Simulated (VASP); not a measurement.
# SrHBrO in VASP: further runs

Runs on SrHBrO. Level: PBE. Tasks: electric field gradients.

Program: VASP 6.6.1. These are calculated values, not measurements. Logs are shortened: lines on timing, memory, paths and dates and some standing lists are left out, and cuts for length are marked.

## 1. The cell of the first run

The cell holds a slab with vacuum, 8 atoms: a = 5.951 Å, b = 5.951 Å, c = 19.650 Å, α = 90.00°, β = 90.00°, γ = 42.76°.

## 2. Electric field gradients, PBE

Input file INCAR:

```
PREC = Accurate
ENCUT = 520
EDIFF = 1E-8
ISMEAR = -1
SIGMA = 0.02
LREAL = F
LASPH = T
NELM = 100
ALGO = Normal
ISIF = 2
LWAVE = F
LCHARG = F
GGA = PE
LEFG = T
NBANDS = 34
```

Input file KPOINTS:

```
regular mesh
0
Gamma
  6 6 1
```

Input file POSCAR:

```
SrHBrO
1.0
    5.9505773880      0.0000000000      0.0000000000
    4.3689443940      4.0400118980      0.0000000000
    0.0000000000      0.0000000000     19.6503130456
Br Sr H O
2 2 2 2
Direct
    0.4516768450      0.4516768450      0.6183266910
    0.3544821180      0.3544821180      0.3816733090
    0.1613556330      0.1613556330      0.5810871630
    0.6448033300      0.6448033300      0.4189128370
    0.8239684070      0.8239684070      0.5431055900
    0.9821905560      0.9821905560      0.4568944100
    0.7374740370      0.7374740370      0.5347771590
    0.0686849260      0.0686849260      0.4652228410
```

Potentials or basis: VASP PAW PBE potentials, release 64 (Br, Sr_sv, H, O).

Command:

```
$ cat potpaw_PBE.64/Br/POTCAR potpaw_PBE.64/Sr_sv/POTCAR potpaw_PBE.64/H/POTCAR potpaw_PBE.64/O/POTCAR > POTCAR
$ mpirun -np 1 vasp_std > vasp.out
```

OUTCAR:

```text
PREC = Accurate
   ENCUT = 520
   EDIFF = 1E-8
   ISMEAR = -1
   LREAL = F
   LASPH = T
   NELM = 100
   ISIF = 2
   GGA = PE

 ion  position               nearest neighbor table
   1  0.452  0.452  0.618-   3 3.26   3 3.26   3 3.30
   2  0.354  0.354  0.382-   4 3.26   4 3.26   4 3.30
   3  0.161  0.161  0.581-   8 2.50   7 2.50   7 2.50   5 2.92   5 2.92   1 3.26   1 3.26   1 3.30
                             4 3.86   4 3.86
   4  0.645  0.645  0.419-   7 2.50   8 2.50   8 2.50   6 2.92   6 2.92   2 3.26   2 3.26   2 3.30
                             3 3.86   3 3.86
   5  0.824  0.824  0.543-   7 0.97   3 2.92   3 2.92
   6  0.982  0.982  0.457-   8 0.97   4 2.92   4 2.92
   7  0.737  0.737  0.535-   5 0.97   4 2.50   3 2.50   3 2.50
   8  0.069  0.069  0.465-   6 0.97   3 2.50   4 2.50   4 2.50

  LATTYP: Found a base centered orthorhombic cell.
 ALAT       =     4.3385780002
 B/A-ratio  =     2.5543295522
 C/A-ratio  =     4.5292058930

  Lattice vectors:

 A1 = (  -4.3689443940,  -4.0400118980,   0.0000000000)
 A2 = (   5.9505773880,   0.0000000000,   0.0000000000)
 A3 = (   0.0000000000,   0.0000000000,  19.6503130456)

Analysis of symmetry for initial positions (statically):
=====================================================================
 Subroutine PRICEL returns:
 Original cell was already a primitive cell.

 Routine SETGRP: Setting up the symmetry group for a
 base centered orthorhombic supercell.

 Subroutine GETGRP returns: Found  4 space group operations
 (whereof  2 operations were pure point group operations)
 out of a pool of  8 trial point group operations.

The static configuration has the point symmetry C_1h.
 The point group associated with its full space group is C_2h.

Analysis of symmetry for dynamics (positions and initial velocities):
=====================================================================
 Subroutine PRICEL returns:
 Original cell was already a primitive cell.

 Routine SETGRP: Setting up the symmetry group for a
 base centered orthorhombic supercell.

 Subroutine GETGRP returns: Found  4 space group operations
 (whereof  2 operations were pure point group operations)
 out of a pool of  8 trial point group operations.

The dynamic configuration has the point symmetry C_1h.
 The point group associated with its full space group is C_2h.

 Subroutine INISYM returns: Found  4 space group operations
 (whereof  2 operations are pure point group operations),
 and found     1 'primitive' translations

----------------------------------------------------------------------------------------

                                     Primitive cell

  volume of cell :     472.4015

  direct lattice vectors                    reciprocal lattice vectors
     5.950577388  0.000000000  0.000000000     0.168050919 -0.181733406  0.000000000
     4.368944394  4.040011898  0.000000000     0.000000000  0.247524024  0.000000000
     0.000000000  0.000000000 19.650313046     0.000000000  0.000000000  0.050889775

  length of vectors
     5.950577388  5.950577388 19.650313046     0.247524024  0.247524024  0.050889775

  position of ions in fractional coordinates (direct lattice)
     0.451676845  0.451676845  0.618326691
     0.354482118  0.354482118  0.381673309
     0.161355633  0.161355633  0.581087163
     0.644803330  0.644803330  0.418912837
     0.823968407  0.823968407  0.543105590
     0.982190556  0.982190556  0.456894410
     0.737474037  0.737474037  0.534777159
     0.068684926  0.068684926  0.465222841

  ion indices of the primitive-cell ions
   primitive index   ion index
                 1           1
                 2           2
                 3           3
                 4           4
[... 59 lines left out ...]
   LNONCOLLINEAR =      F non collinear calculations
   LSORBIT =      F    spin-orbit coupling
   LASPH  =      T    aspherical Exc in radial PAW
   ENCUT  =  520.0 eV  38.22 Ry    6.18 a.u.  11.06 11.06 36.54*2*pi/ulx,y,z
   NELM   =    100;   NELMIN=  2; NELMDL= -5     # of ELM steps
   EDIFF  = 0.1E-07   stopping-criterion for ELM
   LREAL  =      F    real-space projection
   EDIFFG = 0.1E-06   stopping-criterion for IOM
   NSW    =      0    number of steps for IOM
   IBRION =     -1    ionic relax: 0-MD 1-quasi-New 2-CG
   NFREE  =      0    steps in history (QN), initial steepest desc. (CG)
   ISIF   =      2    stress and relaxation
   ISYM   =      2    0-nonsym 1-usesym 2-fastsym
   POTIM  = 0.5000    time-step for ionic-motion
   TEBEG  =    0.0;   TEEND  =   0.0 temperature during run
   PSTRESS=    0.0 pullay stress
   NELECT =      48.0000    total number of electrons
   NUPDOWN=      -1.0000    fix difference up-down
   EMIN   =  10.00;   EMAX   =-10.00  energy-range for DOS
   EFERMI =   0.00;   METHOD = LEGACY
   ISMEAR =    -1;   SIGMA  =   0.02  broadening in eV -4-tet -1-fermi 0-gaus
   EFERMI_NEDOS =   21; number of points for ismear=-14 and -15
   IALGO  =     38    algorithm
   IMIX   =      4    mixing-type and parameters
     AMIX     =   0.40;   BMIX     =  1.00
     AMIX_MAG =   1.60;   BMIX_MAG =  1.00
  volume/ion in A,a.u.               =      59.05       398.49
  Fermi-wavevector in a.u.,A,eV,Ry     =   0.763926  1.443612  7.940136  0.583583
  Thomas-Fermi vector in A             =   1.863716
   LORBIT       =      0    0 simple, 1 ext, 2 COOP (PROOUT), +10 PAW based schemes
   GGA     = PE    functional components
[... 5 lines left out ...]
 non-spin polarized calculation
  energy-cutoff  :      520.00
  volume of cell :      472.40
 maximum number of plane-waves:     12752
 NGX is ok and might be reduce to    48
   NGX = 23   NGY = 23   NGZ = 73

 number of electron      47.9999998 magnetization

 Free energy of the ion-electron system (eV)
  ---------------------------------------------------
  ext. energy  EPLUGINS =         0.00000000
  ---------------------------------------------------
  free energy    TOTEN  =       -38.75111703 eV

  energy without entropy =      -38.75111703  energy(sigma->0) =      -38.75111703

 E-fermi :  -3.6236     XC(G=0):  -3.4816

 val. band max:       -4.0362779894   @ k =   0.0000   0.0000   0.0000
 cond. band min:      -0.0167242889   @ k =   0.0000   0.0000   0.0000
 fundamental gap:      4.0195537005
 Fermi energy:        -3.6236477842

 k-point     1 :       0.0000    0.0000    0.0000
  band No.  band energies     occupation
      1     -36.9484      2.00000
      2     -36.9245      2.00000
      3     -21.4761      2.00000
      4     -21.2639      2.00000
      5     -18.9935      2.00000
      6     -18.9573      2.00000
[... 470 lines left out ...]
     33       3.2491      0.00000
     34       3.3892      0.00000

------------------------ aborting loop because EDIFF is reached ----------------------------------------

  FORCE on cell =-STRESS in cart. coord.  units (eV):
  Direction    XX          YY          ZZ          XY          YZ          ZX
  --------------------------------------------------------------------------------------
  -------------------------------------------------------------------------------------
  Total       -2.5635866     -1.4386548     -0.4318632     -0.5201185     -0.1062741     -0.2714572
  in kB       -8.6945547     -4.8792824     -1.4646894     -1.7640125     -0.3604349     -0.9206631
  external PRESSURE =      -5.0128422 kB  Pullay stress =       0.0000000 kB

 VOLUME and BASIS-vectors are now :
 -----------------------------------------------------------------------------
  energy-cutoff  :      520.00
  volume of cell :      472.40
      direct lattice vectors                 reciprocal lattice vectors
     5.950577388  0.000000000  0.000000000     0.168050919 -0.181733406  0.000000000
     4.368944394  4.040011898  0.000000000     0.000000000  0.247524024  0.000000000
     0.000000000  0.000000000 19.650313046     0.000000000  0.000000000  0.050889775

 POSITION                                       TOTAL-FORCE (eV/Angst)
 -----------------------------------------------------------------------------------
      4.66109      1.82478     12.15031         0.089647      0.035096      0.119518
      3.65809      1.43211      7.50000        -0.089647     -0.035096     -0.119518
      1.66511      0.65188     11.41854        -0.147800     -0.057862     -0.280874
      6.65406      2.60501      8.23177         0.147800      0.057862      0.280874
      8.50296      3.32884     10.67219         0.135992      0.053240     -0.036521
     10.13574      3.96806      8.97812        -0.135992     -0.053240      0.036521
      7.61038      2.97940     10.50854        -0.327058     -0.128041      0.041921
      0.70880      0.27749      9.14177         0.327058      0.128041     -0.041921
 -----------------------------------------------------------------------------------
    total drift:                               -0.000013     -0.000005     -0.000002

  FREE ENERGIE OF THE ION-ELECTRON SYSTEM (eV)
  ---------------------------------------------------
  free  energy   TOTEN  =       -38.7511170252 eV

  energy  without entropy=      -38.7511170252  energy(sigma->0) =      -38.75111703

 Electric field gradients (V/A^2)
---------------------------------------------------------------------
 ion       V_xx      V_yy      V_zz      V_xy      V_xz      V_yz
---------------------------------------------------------------------
   1      64.335     6.192   -70.527    26.883     5.811     2.275
   2      64.334     6.193   -70.528    26.882     5.811     2.275
   3       9.376   -60.257    50.882    32.195    -3.887    -1.522
   4       9.376   -60.257    50.882    32.195    -3.887    -1.522
   5      33.002   -13.136   -19.865    21.332     9.582     3.751
   6      33.004   -13.138   -19.866    21.334     9.581     3.751
   7      93.170   -39.660   -53.510    61.415    27.801    10.884
   8      93.172   -39.664   -53.508    61.417    27.801    10.884
---------------------------------------------------------------------

 Electric field gradients after diagonalization (V/A^2)
 (convention: |V_zz| > |V_xx| > |V_yy|)
----------------------------------------------------------------------
 ion       V_xx      V_yy      V_zz     asymmetry (V_yy - V_xx)/ V_zz
----------------------------------------------------------------------
   1     -70.794    -4.332    75.127       0.885
   2     -70.795    -4.331    75.126       0.885
   3      51.473    21.389   -72.862       0.413
   4      51.473    21.389   -72.861       0.413
   5     -21.549   -21.487    43.036       0.001
   6     -21.549   -21.490    43.039       0.001
   7     -63.703   -58.581   122.284       0.042
   8     -63.708   -58.578   122.286       0.042
----------------------------------------------------------------------

           NMR quadrupolar parameters

 Cq : quadrupolar parameter    Cq=e*Q*V_zz/h
 eta: asymmetry parameters     (V_yy - V_xx)/ V_zz
 Q  : nuclear electric quadrupole moment in mb (millibarn)
----------------------------------------------------------------------
 ion       Cq(MHz)       eta       Q (mb)
----------------------------------------------------------------------
   1       0.182       0.885       1.000
   2       0.182       0.885       1.000
   3      -0.176       0.413       1.000
   4      -0.176       0.413       1.000
   5       0.104       0.001       1.000
   6       0.104       0.001       1.000
   7       0.296       0.042       1.000
   8       0.296       0.042       1.000
----------------------------------------------------------------------
```

Run time: 9 min. Hardware: 1 thread of Intel Xeon Platinum 8375C at 2.90GHz (Ice Lake), shared host; peak memory 0.85 GiB.

Results:

```yaml
Free_energy: -38.7511 eV
Largest_force: 0.354 eV/Å
Band_gap_on_the_k_mesh: 4.02 eV, direct
```

Forces in eV/Å, atoms in the order of the input:
```
Br   0.090  0.035  0.120
Br  -0.090 -0.035 -0.120
Sr  -0.148 -0.058 -0.281
Sr   0.148  0.058  0.281
H    0.136  0.053 -0.037
H   -0.136 -0.053  0.037
O   -0.327 -0.128  0.042
O    0.327  0.128 -0.042
```

Electric field gradients, principal values (V/Å²):
| atom | least | middle | greatest (by size) |
| --- | --- | --- | --- |
| 1 Br | -4.332 | -70.794 | 75.127 |
| 2 Br | -4.331 | -70.795 | 75.126 |
| 3 Sr | 21.389 | 51.473 | -72.862 |
| 4 Sr | 21.389 | 51.473 | -72.861 |
| 5 H | -21.487 | -21.549 | 43.036 |
| 6 H | -21.490 | -21.549 | 43.039 |
| 7 O | -58.581 | -63.703 | 122.284 |
| 8 O | -58.578 | -63.708 | 122.286 |

Caveat: without QUAD_EFG the Cq values of the log hold for a quadrupole moment of 1 mb, not for the nuclei.

(Continued in part 2 of 2.)
